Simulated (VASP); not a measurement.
# LuP (Fm-3m) in VASP: single point with PBEsol

Aim: the single point of LuP with PBEsol.

Everything below comes from runs of VASP 6.6.1. Logs are shortened: lines on timing, memory, paths and dates and some standing lists are left out, and cuts for length are marked.

## 1. The cell of the first run

The structure is cubic, space group Fm-3m (No. 225). The conventional cell has a = 5.524 Å, b = 5.524 Å, c = 5.524 Å, α = 90.00°, β = 90.00°, γ = 90.00°. Lu (site symmetry m-3m) has 6 P at 2.76 Å within 3.6 Å. Within 3.6 Å of P (site symmetry m-3m) lie 6 Lu at 2.76 Å.

## 2. Single point, PBEsol

Input file INCAR:

```
PREC = Accurate
ENCUT = 520
EDIFF = 1E-6
ISMEAR = -1
SIGMA = 0.1
LREAL = F
LASPH = T
NELM = 80
ALGO = Normal
ISIF = 2
LWAVE = F
LCHARG = F
GGA = PS
NBANDS = 22
```

Input file KPOINTS:

```
Automatic mesh
0
Gamma
  9 9 9
```

Input file POSCAR:

```
LuP
1.0
    0.0000000000      2.7618574800      2.7618574800
    2.7618574800      0.0000000000      2.7618574800
    2.7618574800      2.7618574800      0.0000000000
Lu P
1 1
Direct
    0.0000000000      0.0000000000      0.0000000000
    0.5000000000      0.5000000000      0.5000000000
```

Potentials or basis: VASP PAW PBE potentials, release 64 (Lu, P).

Launch:

```sh
> cat potpaw_PBE.64/Lu/POTCAR potpaw_PBE.64/P/POTCAR > POTCAR
> mpirun -np 1 vasp_std > vasp.out
```

OUTCAR:

```text
PREC = Accurate
   ENCUT = 520
   EDIFF = 1E-6
   ISMEAR = -1
   LREAL = F
   LASPH = T
   NELM = 80
   ISIF = 2
   GGA = PS

 ion  position               nearest neighbor table
   1  0.000  0.000  0.000-   2 2.76   2 2.76   2 2.76   2 2.76   2 2.76   2 2.76
   2  0.500  0.500  0.500-   1 2.76   1 2.76   1 2.76   1 2.76   1 2.76   1 2.76

  LATTYP: Found a face centered cubic cell.
 ALAT       =     5.5237149600

  Lattice vectors:

 A1 = (   0.0000000000,   2.7618574800,   2.7618574800)
 A2 = (   2.7618574800,   0.0000000000,   2.7618574800)
 A3 = (   2.7618574800,   2.7618574800,   0.0000000000)

Analysis of symmetry for initial positions (statically):
=====================================================================
 Subroutine PRICEL returns:
 Original cell was already a primitive cell.

 Routine SETGRP: Setting up the symmetry group for a
 face centered cubic supercell.

 Subroutine GETGRP returns: Found 48 space group operations
 (whereof 48 operations were pure point group operations)
 out of a pool of 48 trial point group operations.

The static configuration has the point symmetry O_h .

Analysis of symmetry for dynamics (positions and initial velocities):
=====================================================================
 Subroutine PRICEL returns:
 Original cell was already a primitive cell.

 Routine SETGRP: Setting up the symmetry group for a
 face centered cubic supercell.

 Subroutine GETGRP returns: Found 48 space group operations
 (whereof 48 operations were pure point group operations)
 out of a pool of 48 trial point group operations.

The dynamic configuration has the point symmetry O_h .

 Subroutine INISYM returns: Found 48 space group operations
 (whereof 48 operations are pure point group operations),
 and found     1 'primitive' translations

----------------------------------------------------------------------------------------

                                     Primitive cell

  volume of cell :      42.1341

  direct lattice vectors                    reciprocal lattice vectors
     0.000000000  2.761857480  2.761857480    -0.181037582  0.181037582  0.181037582
     2.761857480  0.000000000  2.761857480     0.181037582 -0.181037582  0.181037582
     2.761857480  2.761857480  0.000000000     0.181037582  0.181037582 -0.181037582

  length of vectors
     3.905856306  3.905856306  3.905856306     0.313566290  0.313566290  0.313566290

  position of ions in fractional coordinates (direct lattice)
     0.000000000  0.000000000  0.000000000
     0.500000000  0.500000000  0.500000000

  ion indices of the primitive-cell ions
   primitive index   ion index
                 1           1
                 2           2

----------------------------------------------------------------------------------------

 KPOINTS: Automatic mesh

Automatic generation of k-mesh.
 Grid dimensions read from file:
 generate k-points for:    9    9    9

 Generating k-lattice:

  Cartesian coordinates                     Fractional coordinates (reciprocal lattice)
    -0.020115287  0.020115287  0.020115287     0.111111111  0.000000000  0.000000000
     0.020115287 -0.020115287  0.020115287     0.000000000  0.111111111  0.000000000
     0.020115287  0.020115287 -0.020115287     0.000000000  0.000000000  0.111111111

  Length of vectors
     0.034840699  0.034840699  0.034840699

  Shift w.r.t. Gamma in fractional coordinates (k-lattice)
     0.000000000  0.000000000  0.000000000

 Subroutine IBZKPT returns following result:
 ===========================================

 Found     35 irreducible k-points:

 Following reciprocal coordinates:
            Coordinates               Weight
  0.000000  0.000000  0.000000      1.000000
  0.111111  0.000000  0.000000      8.000000
  0.222222  0.000000  0.000000      8.000000
  0.333333  0.000000  0.000000      8.000000
  0.444444  0.000000  0.000000      8.000000
  0.111111  0.111111  0.000000      6.000000
[... 16 lines left out ...]
 -0.333333  0.333333  0.000000     12.000000
  0.444444  0.444444  0.000000      6.000000
 [... further k-points ...]
   k-points           NKPTS =     35   k-points in BZ     NKDIM =     35   number of bands    NBANDS=     22
   number of dos      NEDOS =    301   number of ions     NIONS =      2
   total plane-waves  NPLWV =  27000
   dimension x,y,z NGX =    30 NGY =   30 NGZ =   30
   dimension x,y,z NGXF=    60 NGYF=   60 NGZF=   60
   ions per type =               1   1
   NGX,Y,Z   is equivalent  to a cutoff of  12.77, 12.77, 12.77 a.u.
   NGXF,Y,Z  is equivalent  to a cutoff of  25.54, 25.54, 25.54 a.u.
 SYSTEM =  unknown system
   PREC   = accura    normal or accurate (medium, high low for compatibility)
   ISTART =      0    job   : 0-new  1-cont  2-samecut
   ICHARG =      2    charge: 1-file 2-atom 10-const
   ISPIN  =      1    spin polarized calculation?
   LNONCOLLINEAR =      F non collinear calculations
   LSORBIT =      F    spin-orbit coupling
   LASPH  =      T    aspherical Exc in radial PAW
   ENCUT  =  520.0 eV  38.22 Ry    6.18 a.u.   7.26  7.26  7.26*2*pi/ulx,y,z
   NELM   =     80;   NELMIN=  2; NELMDL= -5     # of ELM steps
   EDIFF  = 0.1E-05   stopping-criterion for ELM
   LREAL  =      F    real-space projection
   EDIFFG = 0.1E-04   stopping-criterion for IOM
   NSW    =      0    number of steps for IOM
   IBRION =     -1    ionic relax: 0-MD 1-quasi-New 2-CG
   NFREE  =      0    steps in history (QN), initial steepest desc. (CG)
   ISIF   =      2    stress and relaxation
   ISYM   =      2    0-nonsym 1-usesym 2-fastsym
   POTIM  = 0.5000    time-step for ionic-motion
   TEBEG  =    0.0;   TEEND  =   0.0 temperature during run
   PSTRESS=    0.0 pullay stress
   NELECT =      30.0000    total number of electrons
   NUPDOWN=      -1.0000    fix difference up-down
   EMIN   =  10.00;   EMAX   =-10.00  energy-range for DOS
   EFERMI =   0.00;   METHOD = LEGACY
   ISMEAR =    -1;   SIGMA  =   0.10  broadening in eV -4-tet -1-fermi 0-gaus
   EFERMI_NEDOS =   21; number of points for ismear=-14 and -15
   IALGO  =     38    algorithm
   IMIX   =      4    mixing-type and parameters
     AMIX     =   0.40;   BMIX     =  1.00
     AMIX_MAG =   1.60;   BMIX_MAG =  1.00
  volume/ion in A,a.u.               =      21.07       142.17
  Fermi-wavevector in a.u.,A,eV,Ry     =   1.461854  2.762503 29.075881  2.137017
  Thomas-Fermi vector in A             =   2.578136
   LORBIT       =      0    0 simple, 1 ext, 2 COOP (PROOUT), +10 PAW based schemes
   GGA     = PS    functional components
   LHFCALC =     F    Hartree Fock is set to
   AEXX    =    0.0000 exact exchange contribution
   IVDW    =     0    specifies the selected vdW correction
   LEPSILON=     F    determine dielectric tensor
   LRPA    =     F    only Hartree local field effects (RPA)
 non-spin polarized calculation
  energy-cutoff  :      520.00
  volume of cell :       42.13
 maximum number of plane-waves:      1153
 NGX is ok and might be reduce to    30
   NGX = 15   NGY = 15   NGZ = 15

 number of electron      29.9999995 magnetization

 Free energy of the ion-electron system (eV)
  ---------------------------------------------------
  ext. energy  EPLUGINS =         0.00000000
  ---------------------------------------------------
  free energy    TOTEN  =       -13.89901633 eV

  energy without entropy =      -13.89096714  energy(sigma->0) =      -13.89499174

 E-fermi :   4.0161     XC(G=0): -11.0934

 val. band max:        3.9088459606   @ k =   0.1111   0.0000   0.0000
 cond. band min:       4.0233106177   @ k =   0.1111   0.1111   0.0000
 fundamental gap:      0.1144646572
 Fermi energy:         4.0161366630

 k-point     1 :       0.0000    0.0000    0.0000
  band No.  band energies     occupation
      1     -51.6492      2.00000
      2     -22.2713      2.00000
      3     -22.2713      2.00000
      4     -22.2713      2.00000
      5      -7.0447      2.00000
      6      -0.4792      2.00000
[... 14 lines left out ...]
     21       8.2837      0.00000
     22      12.7227      0.00000

 k-point     2 :       0.1111    0.0000    0.0000
  band No.  band energies     occupation
      1     -51.6486      2.00000
      2     -22.2935      2.00000
      3     -22.2737      2.00000
      4     -22.2737      2.00000
      5      -6.8704      2.00000
      6      -0.4860      2.00000
[... 14 lines left out ...]
     21       9.1226      0.00000
     22      13.2861      0.00000

 k-point     3 :       0.2222    0.0000    0.0000
  band No.  band energies     occupation
      1     -51.6469      2.00000
      2     -22.3491      2.00000
      3     -22.2797      2.00000
      4     -22.2797      2.00000
      5      -6.3833      2.00000
      6      -0.5080      2.00000
[... 14 lines left out ...]
     21      10.6610      0.00000
     22      13.9586      0.00000

 k-point     4 :       0.3333    0.0000    0.0000
  band No.  band energies     occupation
      1     -51.6451      2.00000
      2     -22.4112      2.00000
      3     -22.2866      2.00000
      4     -22.2866      2.00000
      5      -5.7043      2.00000
      6      -0.5720      2.00000
[... 14 lines left out ...]
     21      10.7121      0.00000
     22      14.0045      0.00000

 k-point     5 :       0.4444    0.0000    0.0000
  band No.  band energies     occupation
      1     -51.6439      2.00000
      2     -22.4511      2.00000
      3     -22.2910      2.00000
      4     -22.2910      2.00000
      5      -5.1184      2.00000
      6      -0.9169      2.00000
[... 14 lines left out ...]
     21      11.4326      0.00000
     22      13.2921      0.00000

 k-point     6 :       0.1111    0.1111    0.0000
  band No.  band energies     occupation
      1     -51.6484      2.00000
      2     -22.2923      2.00000
      3     -22.2787      2.00000
      4     -22.2787      2.00000
      5      -6.8191      2.00000
      6      -0.4806      2.00000
[... 14 lines left out ...]
     21       9.7104      0.00000
     22      13.4676      0.00000

 k-point     7 :       0.2222    0.1111    0.0000
  band No.  band energies     occupation
      1     -51.6471      2.00000
      2     -22.3331      2.00000
      3     -22.2867      2.00000
      4     -22.2832      2.00000
      5      -6.4568      2.00000
      6      -0.4931      2.00000
[... 324 lines left out ...]
      6      -0.4525      2.00000
[... 14 lines left out ...]
     21      11.3258      0.00000
     22      14.7890      0.00000

 k-point    21 :       0.4444    0.3333    0.0000
  band No.  band energies     occupation
      1     -51.6427      2.00000
      2     -22.4116      2.00000
      3     -22.3333      2.00000
      4     -22.3243      2.00000
      5      -5.5505      2.00000
      6      -0.4582      2.00000
[... 14 lines left out ...]
     21      10.8225      0.00000
     22      14.2066      0.00000

 k-point    22 :      -0.4444    0.3333    0.0000
  band No.  band energies     occupation
      1     -51.6422      2.00000
      2     -22.4104      2.00000
      3     -22.3601      2.00000
      4     -22.3210      2.00000
      5      -5.3215      2.00000
      6      -0.4652      2.00000
[... 14 lines left out ...]
     21      11.1816      0.00000
     22      13.6968      0.00000

 k-point    23 :      -0.3333    0.3333    0.0000
  band No.  band energies     occupation
      1     -51.6424      2.00000
      2     -22.3932      2.00000
      3     -22.3834      2.00000
      4     -22.3103      2.00000
      5      -5.1783      2.00000
      6      -0.4750      2.00000
[... 14 lines left out ...]
     21      11.8017      0.00000
     22      13.4891      0.00000

 k-point    24 :       0.4444    0.4444    0.0000
  band No.  band energies     occupation
      1     -51.6422      2.00000
      2     -22.4241      2.00000
      3     -22.3325      2.00000
      4     -22.3325      2.00000
      5      -5.5650      2.00000
      6      -0.4549      2.00000
[... 14 lines left out ...]
     21      10.9807      0.00000
     22      15.1732      0.00000

 [... further k-points ...]
[... 5 lines left out ...]
  --------------------------------------------------------------------------------------
  -------------------------------------------------------------------------------------
  Total       -0.8767921     -0.8767921     -0.8767921      0.0000000      0.0000000      0.0000000
  in kB      -33.3405991    -33.3405991    -33.3405991      0.0000000      0.0000000      0.0000000
  external PRESSURE =     -33.3405991 kB  Pullay stress =       0.0000000 kB

 VOLUME and BASIS-vectors are now :
 -----------------------------------------------------------------------------
  energy-cutoff  :      520.00
  volume of cell :       42.13
      direct lattice vectors                 reciprocal lattice vectors
     0.000000000  2.761857480  2.761857480    -0.181037582  0.181037582  0.181037582
     2.761857480  0.000000000  2.761857480     0.181037582 -0.181037582  0.181037582
     2.761857480  2.761857480  0.000000000     0.181037582  0.181037582 -0.181037582

 POSITION                                       TOTAL-FORCE (eV/Angst)
 -----------------------------------------------------------------------------------
      0.00000      0.00000      0.00000        -0.000000     -0.000000     -0.000000
      2.76186      2.76186      2.76186         0.000000      0.000000      0.000000
 -----------------------------------------------------------------------------------
    total drift:                               -0.000000      0.000000      0.000000

  FREE ENERGIE OF THE ION-ELECTRON SYSTEM (eV)
  ---------------------------------------------------
  free  energy   TOTEN  =       -13.8990163309 eV

  energy  without entropy=      -13.8909671400  energy(sigma->0) =      -13.89499174
```

It took 62 s on 1 thread of Intel Xeon 6975P-C, shared host; peak memory 0.2 GiB.

Results:

- Free energy: -13.8990 eV
- Pressure: -3.3 GPa
- Band gap on the k mesh: zero (band 15 reaches 4.63 eV, above the bottom of band 16 at 3.45 eV)

Levels at points of the mesh, in eV from the Fermi level:
```csv
k point,band 11,band 12,band 13,band 14,band 15,band 16,band 17,band 18,band 19,band 20
"(0.00, 0.00, 0.00)",-4.39,-4.39,0.61,0.61,0.61,1.57,1.57,1.57,2.43,2.43
```

Caveat: the PAW data sets were made with another functional, which shifts forces and pressure a little; spin-orbit coupling is left out, which moves the levels of the heavy elements.
